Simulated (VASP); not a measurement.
# Zn3Ni (I4/mmm) in VASP: further runs, part 2 of 2

VASP 6.6.1.

## (3) Electric field gradients, PBEsol

File INCAR:

```
PREC = Accurate ; ENCUT = 520
EDIFF = 1E-8 ; ISMEAR = -1
SIGMA = 0.05 ; LREAL = False
LASPH = True ; NELM = 100
ALGO = Normal ; ISIF = 2
LWAVE = False ; LCHARG = False
GGA = PS ; LEFG = True
NBANDS = 31
```

File KPOINTS:

```
regular mesh
0
Gamma
  16 16 16
```

File POSCAR:

```
Zn3Ni
1.0
   -1.8065598400      1.8065598400      3.8759997900
    1.8065598400     -1.8065598400      3.8759997900
    1.8065598400      1.8065598400     -3.8759997900
Zn Ni
3 1
Direct
    0.7500000000      0.2500000000      0.5000000000
    0.2500000000      0.7500000000      0.5000000000
    0.5000000000      0.5000000000      0.0000000000
    0.0000000000      0.0000000000      0.0000000000
```

Potentials or basis: VASP PAW PBE potentials, release 64 (Zn, Ni).

On the command line:

```
$ cat potpaw_PBE.64/Zn/POTCAR potpaw_PBE.64/Ni/POTCAR > POTCAR
$ mpirun -np 1 vasp_std > vasp.out
```

OUTCAR:

```text
PREC = Accurate
   ENCUT = 520
   EDIFF = 1E-8
   ISMEAR = -1
   LREAL = False
   LASPH = True
   NELM = 100
   ISIF = 2
   GGA = PS

 ion  position               nearest neighbor table
   1  0.750  0.250  0.500-   2 2.55   2 2.55   2 2.55   2 2.55   4 2.65   3 2.65   4 2.65   4 2.65
                             3 2.65   3 2.65   4 2.65   3 2.65
   2  0.250  0.750  0.500-   1 2.55   1 2.55   1 2.55   1 2.55   4 2.65   3 2.65   4 2.65   3 2.65
                             4 2.65   4 2.65   3 2.65   3 2.65
   3  0.500  0.500  0.000-   4 2.55   4 2.55   4 2.55   4 2.55   2 2.65   1 2.65   2 2.65   1 2.65
                             2 2.65   2 2.65   1 2.65   1 2.65
   4  0.000  0.000  0.000-   3 2.55   3 2.55   3 2.55   3 2.55   2 2.65   1 2.65   2 2.65   2 2.65
                             1 2.65   1 2.65   2 2.65   1 2.65

  LATTYP: Found a body centered tetragonal cell.
 ALAT       =     3.6131196800
[... 1050 lines left out ...]
   2       9.150     9.150   -18.300    -0.002    -0.003    -0.003
   3     -14.070   -14.070    28.140    -0.002    -0.003    -0.003
   4       5.413     5.413   -10.827     0.004     0.002     0.002
---------------------------------------------------------------------

 Electric field gradients after diagonalization (V/A^2)
 (convention: |V_zz| > |V_xx| > |V_yy|)
----------------------------------------------------------------------
 ion       V_xx      V_yy      V_zz     asymmetry (V_yy - V_xx)/ V_zz
----------------------------------------------------------------------
   1       9.152     9.148   -18.300       0.000
   2       9.152     9.148   -18.300       0.000
   3     -14.072   -14.069    28.140       0.000
   4       5.417     5.409   -10.827       0.001
----------------------------------------------------------------------

           NMR quadrupolar parameters

 Cq : quadrupolar parameter    Cq=e*Q*V_zz/h
 eta: asymmetry parameters     (V_yy - V_xx)/ V_zz
 Q  : nuclear electric quadrupole moment in mb (millibarn)
----------------------------------------------------------------------
 ion       Cq(MHz)       eta       Q (mb)
----------------------------------------------------------------------
   1      -0.044       0.000       1.000
   2      -0.044       0.000       1.000
   3       0.068       0.000       1.000
   4      -0.026       0.001       1.000
----------------------------------------------------------------------
```

stdout:

```text
POSCAR found type information on POSCAR ZnNi
 POSCAR found :  2 types and       4 ions
 scaLAPACK will be used
 -----------------------------------------------------------------------------
|                                                                             |
|                                                                             |
|     You enforced a specific xc type in the INCAR file but a different       |
|     I HOPE YOU KNOW WHAT YOU ARE DOING!                                     |
|                                                                             |
 -----------------------------------------------------------------------------

 LDA part: xc-table for (Slater+PW92), standard interpolation
 POSCAR, INCAR and KPOINTS ok, starting setup
 FFT: planning ... GRIDC
 FFT: planning ... GRID_SOFT
 FFT: planning ... GRID
 WAVECAR not read
 entering main loop
ion   1

ion   2

ion   3

ion   4
```

It took 6.9 min on 1 thread of AMD EPYC 9R45 (Zen 5), shared host; peak memory 0.54 GiB.

What came out:

```yaml
Free_energy: -11.6235 eV
Pressure: -1.6 GPa
Band_gap_on_the_k_mesh: none (metal or under the smearing width)
```

Stress tensor (GPa, compression positive):
```
-1.45  0.00  0.00
 0.00 -1.45  0.00
 0.00  0.00 -1.81
```

Electric field gradients, principal values (V/Å²):
```
atom      Vxx      Vyy      Vzz
1 Zn    9.148    9.152  -18.300
2 Zn    9.148    9.152  -18.300
3 Zn  -14.069  -14.072   28.140
4 Ni    5.409    5.417  -10.827
```

Caveat: the PAW data sets were made with another functional, which shifts forces and pressure a little.
